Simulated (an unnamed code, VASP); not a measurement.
## Ni2P2O7: VASP beside the unnamed code

One calculation is typed for both programs; each brings its own data sets. How far apart do they land? The cell is taken from a series of runs on this material, whose earlier steps may have relaxed, scaled, displaced or heated it; both programs get it as it stands.

Main program and level: unnamed code; plane waves, with VASP 6.6.1 beside it; PBEsol, DFT+U.

### Step 1. Starting point

The cell holds 88 atoms: 16 Ni, 16 P and 56 O. Its edges and angles: a = 10.450 Å, b = 10.450 Å, c = 8.936 Å, α = 97.7°, β = 97.7°, γ = 104.3°. It derives from Ni2P2O7 (Ni2P2O7 (C2/m)). Nearest the centre at fractional (0.343, 0.657, 0.000): O57 at 2.00 Å, O49 at 2.03 Å, O55 at 2.04 Å, O51 at 2.10 Å, Ni6 at 2.23 Å, Ni8 at 2.24 Å, P24 at 2.34 Å, P21 at 2.38 Å. The cell carries charge −1.

### Step 2. The unnamed code: single point, PBEsol, DFT+U

The unnamed code runs on its PAW soft_1 files.

A single point takes one fixed geometry, so differences don't come from the geometry; what else differs is listed under the comparison.

input.yaml

```yaml
crystal:
  lattice:
    - [6.41278138, -8.25047767, 0.00100909]
    - [6.41278138, 8.25047767, 0.00100909]
    - [-1.95584229, 0.0, 8.71927883]
  atoms:
    - { symbol: Ni, position: [0.155337, 0.339056, 0.248203], spin: 2.0 }
    - { symbol: Ni, position: [0.344988, 0.15557, 0.248706], spin: -2.0 }
    - { symbol: P, position: [0.387845, 0.388095, 0.046413] }
    - { symbol: P, position: [0.112182, 0.109024, 0.453133] }
    - { symbol: O, position: [-0.002048, -6.1e-05, -0.005025] }
    - { symbol: O, position: [0.310312, 0.307689, 0.388641] }
    - { symbol: O, position: [0.190677, 0.186993, 0.10692] }
    - { symbol: O, position: [0.193357, 0.035567, 0.360339] }
    - { symbol: O, position: [0.46341, 0.306492, 0.13738] }
    - { symbol: O, position: [0.302294, 0.455482, 0.138337] }
    - { symbol: O, position: [0.037139, 0.18945, 0.360504] }
    - { symbol: Ni, position: [0.158291, 0.342582, 0.747988], spin: 2.0 }
    - { symbol: Ni, position: [0.346895, 0.157697, 0.74752], spin: -2.0 }
    - { symbol: P, position: [0.38899, 0.389384, 0.543715] }
    - { symbol: P, position: [0.111581, 0.109341, 0.950688] }
    - { symbol: O, position: [0.002993, -0.000132, 0.504566] }
    - { symbol: O, position: [0.311825, 0.30842, 0.889106] }
    - { symbol: O, position: [0.192704, 0.19002, 0.607412] }
    - { symbol: O, position: [0.192683, 0.035742, 0.857976] }
    - { symbol: O, position: [0.464513, 0.308179, 0.634879] }
    - { symbol: O, position: [0.305868, 0.459033, 0.6374] }
    - { symbol: O, position: [0.039208, 0.192599, 0.858821] }
    - { symbol: Ni, position: [0.161065, 0.839807, 0.249795], spin: 2.0 }
    - { symbol: Ni, position: [0.348644, 0.651661, 0.249946], spin: -1.0 }
    - { symbol: P, position: [0.392617, 0.895009, 0.042698] }
    - { symbol: P, position: [0.105313, 0.607785, 0.456892] }
    - { symbol: O, position: [-0.001984, 0.503656, 0.009389] }
    - { symbol: O, position: [0.311996, 0.807863, 0.391527] }
    - { symbol: O, position: [0.192689, 0.688517, 0.10832] }
    - { symbol: O, position: [0.171353, 0.518711, 0.368146] }
    - { symbol: O, position: [0.481614, 0.828859, 0.131374] }
    - { symbol: O, position: [0.308396, 0.961811, 0.139104] }
    - { symbol: O, position: [0.038634, 0.692118, 0.360481] }
    - { symbol: Ni, position: [0.159661, 0.840018, 0.750042], spin: 2.0 }
    - { symbol: Ni, position: [0.34665, 0.653776, 0.749919], spin: -2.0 }
    - { symbol: P, position: [0.392704, 0.890923, 0.54356] }
    - { symbol: P, position: [0.109513, 0.607538, 0.956482] }
    - { symbol: O, position: [-0.012938, 0.516167, 0.514503] }
    - { symbol: O, position: [0.31123, 0.808417, 0.891836] }
    - { symbol: O, position: [0.191864, 0.689029, 0.607836] }
    - { symbol: O, position: [0.182987, 0.526896, 0.864871] }
    - { symbol: O, position: [0.473371, 0.817367, 0.635058] }
    - { symbol: O, position: [0.31201, 0.963488, 0.6388] }
    - { symbol: O, position: [0.036766, 0.688058, 0.861183] }
    - { symbol: Ni, position: [0.657064, 0.343365, 0.249814], spin: 2.0 }
    - { symbol: Ni, position: [0.843382, 0.156461, 0.249948], spin: -2.0 }
    - { symbol: P, position: [0.889614, 0.388888, 0.047178] }
    - { symbol: P, position: [0.611376, 0.110812, 0.452811] }
    - { symbol: O, position: [0.484172, 0.013108, -0.015067] }
    - { symbol: O, position: [0.813159, 0.313041, 0.389962] }
    - { symbol: O, position: [0.687211, 0.187092, 0.109672] }
    - { symbol: O, position: [0.696024, 0.039216, 0.363522] }
    - { symbol: O, position: [0.960997, 0.304063, 0.136452] }
    - { symbol: O, position: [0.805521, 0.459206, 0.139228] }
    - { symbol: O, position: [0.541079, 0.19484, 0.360678] }
    - { symbol: Ni, position: [0.657095, 0.343333, 0.749877], spin: 2.0 }
    - { symbol: Ni, position: [0.844784, 0.156939, 0.749442], spin: -2.0 }
    - { symbol: P, position: [0.886952, 0.392195, 0.548057] }
    - { symbol: P, position: [0.608193, 0.113217, 0.951515] }
    - { symbol: O, position: [0.496729, 0.002735, 0.491294] }
    - { symbol: O, position: [0.812552, 0.310417, 0.890144] }
    - { symbol: O, position: [0.690139, 0.188057, 0.609638] }
    - { symbol: O, position: [0.689136, 0.036631, 0.862721] }
    - { symbol: O, position: [0.963572, 0.311214, 0.636938] }
    - { symbol: O, position: [0.798936, 0.457168, 0.640141] }
    - { symbol: O, position: [0.543245, 0.20129, 0.859489] }
    - { symbol: Ni, position: [0.661176, 0.844896, 0.251552], spin: 2.0 }
    - { symbol: Ni, position: [0.844893, 0.655454, 0.251143], spin: -2.0 }
    - { symbol: P, position: [0.890983, 0.88877, 0.046609] }
    - { symbol: P, position: [0.612253, 0.612662, 0.453387] }
    - { symbol: O, position: [0.497449, 0.503675, 0.004026] }
    - { symbol: O, position: [0.813293, 0.809654, 0.392891] }
    - { symbol: O, position: [0.692895, 0.689945, 0.111172] }
    - { symbol: O, position: [0.693929, 0.53711, 0.362508] }
    - { symbol: O, position: [0.965594, 0.808441, 0.139235] }
    - { symbol: O, position: [0.809801, 0.962673, 0.139527] }
    - { symbol: O, position: [0.544785, 0.698091, 0.361357] }
    - { symbol: Ni, position: [0.657862, 0.842355, 0.751882], spin: 2.0 }
    - { symbol: Ni, position: [0.842533, 0.653535, 0.752217], spin: -2.0 }
    - { symbol: P, position: [0.89149, 0.888408, 0.549066] }
    - { symbol: P, position: [0.611107, 0.611374, 0.956089] }
    - { symbol: O, position: [0.496719, 0.503025, 0.495812] }
    - { symbol: O, position: [0.810362, 0.807744, 0.892402] }
    - { symbol: O, position: [0.691791, 0.68885, 0.610702] }
    - { symbol: O, position: [0.692315, 0.53586, 0.864909] }
    - { symbol: O, position: [0.963871, 0.806416, 0.641948] }
    - { symbol: O, position: [0.809241, 0.962143, 0.640816] }
    - { symbol: O, position: [0.541454, 0.694487, 0.862432] }
total_charge: -1
basis:
  ecutwfc: 420
  xc_grid: 2
hamiltonian:
  xc: pbesol
  hubbard:
    sites: [{ species: Ni, l: d, u_eff: 5.0 }]
    projectors: ortho-atomic
  pseudopotentials: { kind: paw, paw: { folder: soft_1 }, xc_functional: pbe }
kpoints:
  mp_grid: { grid: [1, 1, 1] }
magnetization:
  spin_polarized: true
  initial_magnetization: 1
  spin_locking: { lock_magnetization: hard }
scf:
  occupations: { method: fermi_dirac, width: 0.01 }
  max_iter: 120
  lower_state_search: "off"
output:
  forces: true
  eigenvalues: true
  eigenstates: { localisation: true }
checkpoint:
  read: "../A.x0250.run"
  write: "../A.x0375.run"
  compress: false
  write_wavefunctions: true
  write_every: 100000
```

Launch:

```
$ dft run input.yaml --threads 8 --pin off --max-ram 18841MiB --backend cpu --events-out ev --progress --plain --runs-dir out
```

Numbers of over 12 decimals in the logs are rounded to 6 here.

The log of the run:

```text
Warning: checkpoint.read: the run can stay near the saved state's solution: 88 site(s) moved relative to the saved geometry (max |Δs| = 6.162e-3 fractional); the SCF starts from the saved state under `checkpoint.density_extrapolation: transplant`, in force with no word given; its orbitals are not used off its sites. A run without `checkpoint.read` takes nothing of the state. A lower free energy from it at the same positions (and U, V and field ramp, if any), with starting moments typed, shows a solution that this start missed, and an equal or higher one rules none out (checkpoint.read, Limitations, in the input reference)
Engine: dft, aarch64-unknown-linux-gnu
Pseudopotentials: kind: paw
Pseudopotential: Ni, paw, valence charge 18, recommended cutoff 420 eV (normal), soft_1/Ni.paw
Pseudopotential: P, paw, valence charge 5, recommended cutoff 420 eV (normal), soft_1/P.paw
Pseudopotential: O, paw, valence charge 6, recommended cutoff 420 eV (normal), soft_1/O.paw
Functional definition: PBEsol
  exchange = pbesol_x
  correlation = pbesol_c
Crystal: 88 atoms, lattice volume = 922.681 Å³
Basis set: ecut = 420 eV, 18077 PW (Γ), exchange–correlation on 144×144×120 points (8 copies of the dense FFT grid, shifted against one another)
Bands: 441, of which v1, the nominal top of the filled ones, is band 353 counted from 1 (352 counted from 0)
Symmetry: 1 space group operations
Space group: P1 (ITA 1), of the structure as read, at distance tolerance 9.7e-5 Å
Magnetic group: BNS 1.1 (UNI 1), of the structure as read, at distance tolerance 9.7e-5 Å
k-points: 1
Non-local potential: Ni, projectors of the file, l = 0: 3, l = 1: 2, l = 2: 3, l = 3: 1
Non-local potential: P, projectors of the file, l = 0: 2, l = 1: 2, l = 2: 1
Non-local potential: O, projectors of the file, l = 0: 2, l = 1: 2, l = 2: 1
PAW form: soft (Blöchl's): semilocal exchange-correlation on the pseudo side does not see the compensation charge
PAW frozen core: Ni, regenerated for the run's functional, and the local potential with it (the file was generated under x = pbe(κ = 0.804, μ = 0.219515), c = pbe(β = 0.066725))
PAW frozen core: P, regenerated for the run's functional, and the local potential with it (the file was generated under x = pbe(κ = 0.804, μ = 0.219515), c = pbe(β = 0.066725))
PAW frozen core: O, regenerated for the run's functional, and the local potential with it (the file was generated under x = pbe(κ = 0.804, μ = 0.219515), c = pbe(β = 0.066725))
PAW one-centre angular grid: Ni, 590 points (default); XC on 64 Gauss nodes
PAW one-centre angular grid: P, 110 points (default); XC on 64 Gauss nodes
PAW one-centre angular grid: O, 110 points (default); XC on 64 Gauss nodes
Initial density: read from a saved state, or passed on in memory by an earlier SCF of this step, an earlier step, the calling program or the single point that the run made first, carried with its atoms to this geometry
Starting moments: Σ|m| = 31 μB on 16 of 88 sites; this step starts from the density that it was given
Initial wavefunctions: pseudopotential atomic-orbital guess
Functional: x = pbesol(κ = 0.804, μ = 0.123457), c = pbesol(β = 0.046)
iter 1 solved again at ethr=2.16e-3 eV; its pass at ethr=3.10e-3 eV (dr2=1.52e1 eV) is discarded
SCF iter   1: F=—  HF=-136107.604076 eV  |F-HF|=—  |Δ(HF+E_count)|=         —  Δρ=4.14e-2 (↑4.14e-2 ↓4.22e-3)  dr2=1.52e1  dr2_m=3.64e0  M=1.000 μB ∫|m|=29.929 μB  β_m=0.30  ethr=2.16e-3  ⟨swp⟩=2.0  Hψ=5102  notcnv=0
preconditioner: auto → Resta (q_TF=auto, 2.609 Å⁻¹)  ε∞=5.0  [insulator: Δε(μ)=0.164 eV  Ē_g=14.692 eV  σ=0.010 eV  W_gap=1.00  n_scr=270 (ndim 8)  ℏωp=29.4 eV  f_vac=0.073  D(μ)=0.06/eV (n_scr^D=0)  ε∞_Penn≈5.0]
spin=Collinear: Resta preconditioning applied to the charge; magnetization (m = ρ↑ − ρ↓) channel mixes plain (no charge-response kernel on spin).
SCF iter   2: F=—  HF=-136108.512570 eV  |F-HF|=—  |Δ(HF+E_count)|=   9.08e-1  Δρ=2.27e-2 (↑2.27e-2 ↓9.73e-3)  dr2=5.80e0  dr2_m=4.55e-1  M=1.000 μB ∫|m|=29.972 μB  β_m=0.25  ethr=2.16e-3  ⟨swp⟩=3.0  Hψ=1853  notcnv=0
SCF iter   3: F=—  HF=-136107.598246 eV  |F-HF|=—  |Δ(HF+E_count)|=   9.14e-1  Δρ=1.38e-2 (↑1.38e-2 ↓3.95e-3)  dr2=1.89e0  dr2_m=2.69e-1  M=1.000 μB ∫|m|=29.960 μB  β_m=0.35  ethr=8.23e-4  ⟨swp⟩=3.0  Hψ=1749  notcnv=0  defer=135
SCF iter   4: F=—  HF=-136107.577823 eV  |F-HF|=—  |Δ(HF+E_count)|=   2.04e-2  Δρ=3.52e-2 (↑3.52e-2 ↓1.81e-3)  dr2=1.13e1  dr2_m=2.63e0  M=1.000 μB ∫|m|=29.941 μB  β_m=0.32  ethr=2.68e-4  ⟨swp⟩=3.0  Hψ=1743  notcnv=0  defer=146  recentre
SCF iter   5: F=—  HF=-136107.499310 eV  |F-HF|=—  |Δ(HF+E_count)|=   7.85e-2  Δρ=2.45e-2 (↑2.45e-2 ↓6.28e-4)  dr2=5.68e0  dr2_m=1.29e0  M=1.000 μB ∫|m|=29.923 μB  β_m=0.31  ethr=2.68e-4  ⟨swp⟩=2.0  Hψ=1106  notcnv=0  defer=144
[...]
atom  84  O      0.03201779    -0.00313047     0.07616198
  atom  85  O     -0.00163050     0.04186611    -0.00164003
  atom  86  O     -0.01977433    -0.03980333     0.01258642
  atom  87  O     -0.03461791     0.03868390     0.03870669
  atom  88  O     -0.05994914     0.13323022    -0.13880146
  max |Σ_I F_I| component: 1.11e-5 eV/Å
--- Band table (eV) ---
  k-point 0 ↑: bands = [... 349 lower, 7.4984, 7.8987, 7.9248, 9.8905, 9.9436, 9.9950, 10.1004, 10.1264, ... 84 higher]
  k-point 0 ↓: bands = [... 349 lower, 7.2772, 7.5415, 7.6102, 10.1892, 10.2143, 10.2183, 10.2636, 10.2882, ... 84 higher]
Occupation matrices written to <dir>
```

Elapsed: 47 s, on 8 threads of Arm Neoverse V1, shared host; peak memory 2.4 GiB.

[end of part 1 of 2]

[Lines on the potential files, build, host, timing and source positions are cut from VASP's logs without a mark.]

[Logs are printed without paths, hosts, clocks, repeated set-up lines and the standing remarks that a program may print on its own settings, such as how far it seeks lower states.]

[Hosts, paths, dates, database ids (printed as entryN), source tags and the programs' standing remarks are cut or masked in the printed files.]

[VASP runs that did not converge can be left out without a line of their own.]
